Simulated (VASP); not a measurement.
# LuSe in VASP: single point with LDA

Aim: the single point of LuSe with LDA.

Program: VASP 6.6.1. These are calculated values, not measurements. Logs are shortened: lines on timing, memory, paths and dates and some standing lists are left out, and cuts for length are marked.

## (1) The cell of the first run

The typed cell holds 2 atoms: a = 3.943 Å, b = 3.943 Å, c = 3.943 Å, α = 60.00°, β = 60.00°, γ = 60.00°.

## (2) Single point, LDA

INCAR

```
SYSTEM = LuSe
PREC = Accurate
ENCUT = 600
EDIFF = 1E-6
ISMEAR = -1
SIGMA = 0.15
LREAL = .False.
LASPH = .True.
NELM = 120
ALGO = Normal
ISIF = 2
LWAVE = .False.
LCHARG = .True.
GGA = CA
LELF = .True.
LVHAR = .True.
NBANDS = 22
GGA_COMPAT = .False.
```

KPOINTS

```
regular mesh
0
Gamma
  5 5 5
  0 0 0
```

POSCAR

```
LuSe
1.0
    0.0000000000      2.7880000000      2.7880000000
    2.7880000000      0.0000000000      2.7880000000
    2.7880000000      2.7880000000      0.0000000000
Lu Se
1 1
Direct
   -0.0041016174     -0.0118147936      0.0116652943
    0.4958574831      0.4859662112      0.5115110899
```

Potentials or basis: VASP PAW PBE potentials, release 64 (Lu, Se).

Run with:

```
> cat potpaw_PBE.64/Lu/POTCAR potpaw_PBE.64/Se/POTCAR > POTCAR
> mpirun -np 1 vasp_std > vasp.out
```

OUTCAR:

```text
SYSTEM = LuSe
   PREC = Accurate
   ENCUT = 600
   EDIFF = 1E-6
   ISMEAR = -1
   LREAL = .False.
   LASPH = .True.
   NELM = 120
   ISIF = 2
   GGA = CA

 ion  position               nearest neighbor table
   1  0.996  0.988  0.012-   2 2.78   2 2.78   2 2.79   2 2.79   2 2.79   2 2.79
   2  0.496  0.486  0.512-   1 2.78   1 2.78   1 2.79   1 2.79   1 2.79   1 2.79

  LATTYP: Found a face centered cubic cell.
 ALAT       =     5.5760000000

  Lattice vectors:

 A1 = (   0.0000000000,   2.7880000000,   2.7880000000)
 A2 = (   2.7880000000,   0.0000000000,   2.7880000000)
 A3 = (   2.7880000000,   2.7880000000,   0.0000000000)

Analysis of symmetry for initial positions (statically):
=====================================================================
 Subroutine PRICEL returns:
 Original cell was already a primitive cell.

 Routine SETGRP: Setting up the symmetry group for a
 face centered cubic supercell.

 Subroutine GETGRP returns: Found  1 space group operations
 (whereof  1 operations were pure point group operations)
 out of a pool of 48 trial point group operations.

The static configuration has the point symmetry C_1 .

Analysis of symmetry for dynamics (positions and initial velocities):
=====================================================================
 Subroutine PRICEL returns:
 Original cell was already a primitive cell.

 Routine SETGRP: Setting up the symmetry group for a
 face centered cubic supercell.

 Subroutine GETGRP returns: Found  1 space group operations
 (whereof  1 operations were pure point group operations)
 out of a pool of 48 trial point group operations.

The dynamic configuration has the point symmetry C_1 .

 Subroutine INISYM returns: Found  1 space group operations
 (whereof  1 operations are pure point group operations),
 and found     1 'primitive' translations

----------------------------------------------------------------------------------------

                                     Primitive cell

  volume of cell :      43.3419

  direct lattice vectors                    reciprocal lattice vectors
     0.000000000  2.788000000  2.788000000    -0.179340029  0.179340029  0.179340029
     2.788000000  0.000000000  2.788000000     0.179340029 -0.179340029  0.179340029
     2.788000000  2.788000000  0.000000000     0.179340029  0.179340029 -0.179340029

  length of vectors
     3.942827412  3.942827412  3.942827412     0.310626042  0.310626042  0.310626042

  position of ions in fractional coordinates (direct lattice)
     0.995898383  0.988185206  0.011665294
     0.495857483  0.485966211  0.511511090

  ion indices of the primitive-cell ions
   primitive index   ion index
                 1           1
                 2           2

----------------------------------------------------------------------------------------

 KPOINTS: regular mesh

Automatic generation of k-mesh.
 Grid dimensions read from file:
 generate k-points for:    5    5    5

 Generating k-lattice:

  Cartesian coordinates                     Fractional coordinates (reciprocal lattice)
    -0.035868006  0.035868006  0.035868006     0.200000000  0.000000000  0.000000000
     0.035868006 -0.035868006  0.035868006     0.000000000  0.200000000  0.000000000
     0.035868006  0.035868006 -0.035868006     0.000000000  0.000000000  0.200000000

  Length of vectors
     0.062125208  0.062125208  0.062125208

  Shift w.r.t. Gamma in fractional coordinates (k-lattice)
     0.000000000  0.000000000  0.000000000

 Subroutine IBZKPT returns following result:
 ===========================================

 Found     63 irreducible k-points:

 Following reciprocal coordinates:
            Coordinates               Weight
  0.000000  0.000000  0.000000      1.000000
  0.200000  0.000000  0.000000      2.000000
  0.000000  0.200000  0.000000      2.000000
  0.000000  0.000000  0.200000      2.000000
  0.200000  0.200000  0.200000      2.000000
  0.400000  0.000000  0.000000      2.000000
[... 16 lines left out ...]
  0.200000  0.400000  0.400000      2.000000
  0.400000  0.000000  0.200000      2.000000
 [... further k-points ...]
   k-points           NKPTS =     63   k-points in BZ     NKDIM =     63   number of bands    NBANDS=     22
   number of dos      NEDOS =    301   number of ions     NIONS =      2
   total plane-waves  NPLWV =  32768
   dimension x,y,z NGX =    32 NGY =   32 NGZ =   32
   dimension x,y,z NGXF=    64 NGYF=   64 NGZF=   64
   ions per type =               1   1
   NGX,Y,Z   is equivalent  to a cutoff of  13.49, 13.49, 13.49 a.u.
   NGXF,Y,Z  is equivalent  to a cutoff of  26.99, 26.99, 26.99 a.u.
 SYSTEM =  LuSe
   PREC   = accura    normal or accurate (medium, high low for compatibility)
   ISTART =      0    job   : 0-new  1-cont  2-samecut
   ICHARG =      2    charge: 1-file 2-atom 10-const
   ISPIN  =      1    spin polarized calculation?
   LNONCOLLINEAR =      F non collinear calculations
   LSORBIT =      F    spin-orbit coupling
   LASPH  =      T    aspherical Exc in radial PAW
   ENCUT  =  600.0 eV  44.10 Ry    6.64 a.u.   7.87  7.87  7.87*2*pi/ulx,y,z
   NELM   =    120;   NELMIN=  2; NELMDL= -5     # of ELM steps
   EDIFF  = 0.1E-05   stopping-criterion for ELM
   LREAL  =      F    real-space projection
   EDIFFG = 0.1E-04   stopping-criterion for IOM
   NSW    =      0    number of steps for IOM
   IBRION =     -1    ionic relax: 0-MD 1-quasi-New 2-CG
   NFREE  =      0    steps in history (QN), initial steepest desc. (CG)
   ISIF   =      2    stress and relaxation
   ISYM   =      2    0-nonsym 1-usesym 2-fastsym
   POTIM  = 0.5000    time-step for ionic-motion
   TEBEG  =    0.0;   TEEND  =   0.0 temperature during run
   PSTRESS=    0.0 pullay stress
   NELECT =      31.0000    total number of electrons
   NUPDOWN=      -1.0000    fix difference up-down
   EMIN   =  10.00;   EMAX   =-10.00  energy-range for DOS
   EFERMI =   0.00;   METHOD = LEGACY
   ISMEAR =    -1;   SIGMA  =   0.15  broadening in eV -4-tet -1-fermi 0-gaus
   EFERMI_NEDOS =   21; number of points for ismear=-14 and -15
   IALGO  =     38    algorithm
   IMIX   =      4    mixing-type and parameters
     AMIX     =   0.40;   BMIX     =  1.00
     AMIX_MAG =   1.60;   BMIX_MAG =  1.00
  volume/ion in A,a.u.               =      21.67       146.24
  Fermi-wavevector in a.u.,A,eV,Ry     =   1.464061  2.766675 29.163759  2.143476
  Thomas-Fermi vector in A             =   2.580082
   LORBIT       =      0    0 simple, 1 ext, 2 COOP (PROOUT), +10 PAW based schemes
   GGA     = CA    functional components
   LHFCALC =     F    Hartree Fock is set to
   AEXX    =    0.0000 exact exchange contribution
   IVDW    =     0    specifies the selected vdW correction
   LEPSILON=     F    determine dielectric tensor
   LRPA    =     F    only Hartree local field effects (RPA)
 non-spin polarized calculation
  energy-cutoff  :      600.00
  volume of cell :       43.34
 maximum number of plane-waves:      1459
   NGX = 15   NGY = 15   NGZ = 15

 number of electron      31.0000000 magnetization

 Free energy of the ion-electron system (eV)
  ---------------------------------------------------
  ext. energy  EPLUGINS =         0.00000000
  ---------------------------------------------------
  free energy    TOTEN  =       -12.77209738 eV

  energy without entropy =      -12.70931869  energy(sigma->0) =      -12.74070804

 E-fermi :   5.5890     XC(G=0): -11.3972

 val. band max:        5.5367683731   @ k =   0.2000   0.2000   0.2000
 cond. band min:       5.7437140593   @ k =   0.2000   0.4000  -0.2000
 fundamental gap:      0.2069456862
 Fermi energy:         5.5889921841

 k-point     1 :       0.0000    0.0000    0.0000
  band No.  band energies     occupation
      1     -51.4828      2.00000
      2     -22.3441      2.00000
      3     -22.3441      2.00000
      4     -22.3441      2.00000
      5     -10.2629      2.00000
      6      -0.7249      2.00000
[... 14 lines left out ...]
     21       6.1934      0.03494
     22      12.1906      0.00000

 k-point     2 :       0.2000    0.0000    0.0000
  band No.  band energies     occupation
      1     -51.4810      2.00000
      2     -22.4145      2.00000
      3     -22.3493      2.00000
      4     -22.3493      2.00000
      5      -9.8662      2.00000
      6      -0.8280      2.00000
[... 14 lines left out ...]
     21       8.2726      0.00000
     22      13.4681      0.00000

 k-point     3 :       0.0000    0.2000    0.0000
  band No.  band energies     occupation
      1     -51.4810      2.00000
      2     -22.4145      2.00000
      3     -22.3493      2.00000
      4     -22.3493      2.00000
      5      -9.8662      2.00000
      6      -0.8280      2.00000
[... 14 lines left out ...]
     21       8.2722      0.00000
     22      13.4679      0.00000

 k-point     4 :       0.0000    0.0000    0.2000
  band No.  band energies     occupation
      1     -51.4810      2.00000
      2     -22.4145      2.00000
      3     -22.3493      2.00000
      4     -22.3493      2.00000
      5      -9.8662      2.00000
      6      -0.8280      2.00000
[... 14 lines left out ...]
     21       8.2726      0.00000
     22      13.4681      0.00000

 k-point     5 :       0.2000    0.2000    0.2000
  band No.  band energies     occupation
      1     -51.4810      2.00000
      2     -22.4145      2.00000
      3     -22.3493      2.00000
      4     -22.3493      2.00000
      5      -9.8662      2.00000
      6      -0.8280      2.00000
[... 417 lines left out ...]
 k-point    22 :      -0.2000    0.2000   -0.2000
  band No.  band energies     occupation
      1     -51.4778      2.00000
      2     -22.4831      2.00000
      3     -22.3822      2.00000
      4     -22.3774      2.00000
      5      -9.3203      2.00000
      6      -1.2021      2.00000
[... 14 lines left out ...]
     21      10.4335      0.00000
     22      12.6227      0.00000

 k-point    23 :       0.2000    0.4000    0.4000
  band No.  band energies     occupation
      1     -51.4778      2.00000
      2     -22.4831      2.00000
      3     -22.3822      2.00000
      4     -22.3774      2.00000
      5      -9.3203      2.00000
      6      -1.2022      2.00000
[... 14 lines left out ...]
     21      10.4336      0.00000
     22      12.6224      0.00000

 k-point    24 :       0.4000    0.0000    0.2000
  band No.  band energies     occupation
      1     -51.4778      2.00000
      2     -22.4831      2.00000
      3     -22.3822      2.00000
      4     -22.3774      2.00000
      5      -9.3203      2.00000
      6      -1.2022      2.00000
[... 14 lines left out ...]
     21      10.4337      0.00000
     22      12.6217      0.00000

 [... further k-points ...]

------------------------ aborting loop because EDIFF is reached ----------------------------------------

  FORCE on cell =-STRESS in cart. coord.  units (eV):
  Direction    XX          YY          ZZ          XY          YZ          ZX
  --------------------------------------------------------------------------------------
  -------------------------------------------------------------------------------------
  Total       -0.8504668     -0.8521862     -0.8505990      0.0000037      0.0000098     -0.0002619
  in kB      -31.4383433    -31.5019014    -31.4432313      0.0001350      0.0003607     -0.0096814
  external PRESSURE =     -31.4611587 kB  Pullay stress =       0.0000000 kB

 VOLUME and BASIS-vectors are now :
 -----------------------------------------------------------------------------
  energy-cutoff  :      600.00
  volume of cell :       43.34
      direct lattice vectors                 reciprocal lattice vectors
     0.000000000  2.788000000  2.788000000    -0.179340029  0.179340029  0.179340029
     2.788000000  0.000000000  2.788000000     0.179340029 -0.179340029  0.179340029
     2.788000000  2.788000000  0.000000000     0.179340029  0.179340029 -0.179340029

 POSITION                                       TOTAL-FORCE (eV/Angst)
 -----------------------------------------------------------------------------------
      2.78758      2.80909      5.53163        -0.046411     -0.003658     -0.044197
      2.78097      2.80854      2.73732         0.046411      0.003658      0.044197
 -----------------------------------------------------------------------------------
    total drift:                                0.000003      0.000300     -0.000006

  FREE ENERGIE OF THE ION-ELECTRON SYSTEM (eV)
  ---------------------------------------------------
  free  energy   TOTEN  =       -12.7720973830 eV

  energy  without entropy=      -12.7093186931  energy(sigma->0) =      -12.74070804
```

It took 46 s on 1 thread of Intel Xeon (Emerald Rapids), shared host; peak memory 0.22 GiB.

What came out:

```
Free energy            : -12.7721 eV
Pressure               : -3.1 GPa
Largest force          : 0.064 eV/Å
Band gap on the k mesh : zero (an odd number of electrons rules out a gap without spin polarisation)
```

Forces in eV/Å, atoms in the order of the input:
```
Lu  -0.046 -0.004 -0.044
Se   0.046  0.004  0.044
```

Caveat: the k points lie up to 0.39 Å⁻¹ apart, too coarse for converged energies and pressures of a metal; the PAW data sets were made with another functional, which shifts forces and pressure a little; spin-orbit coupling is left out, which moves the levels of the heavy elements; an odd number of electrons without spin polarisation forces a metal; a magnetic or distorted state may lie lower.

The gap in the log of VASP goes by the Fermi energy; the results here count the filled bands.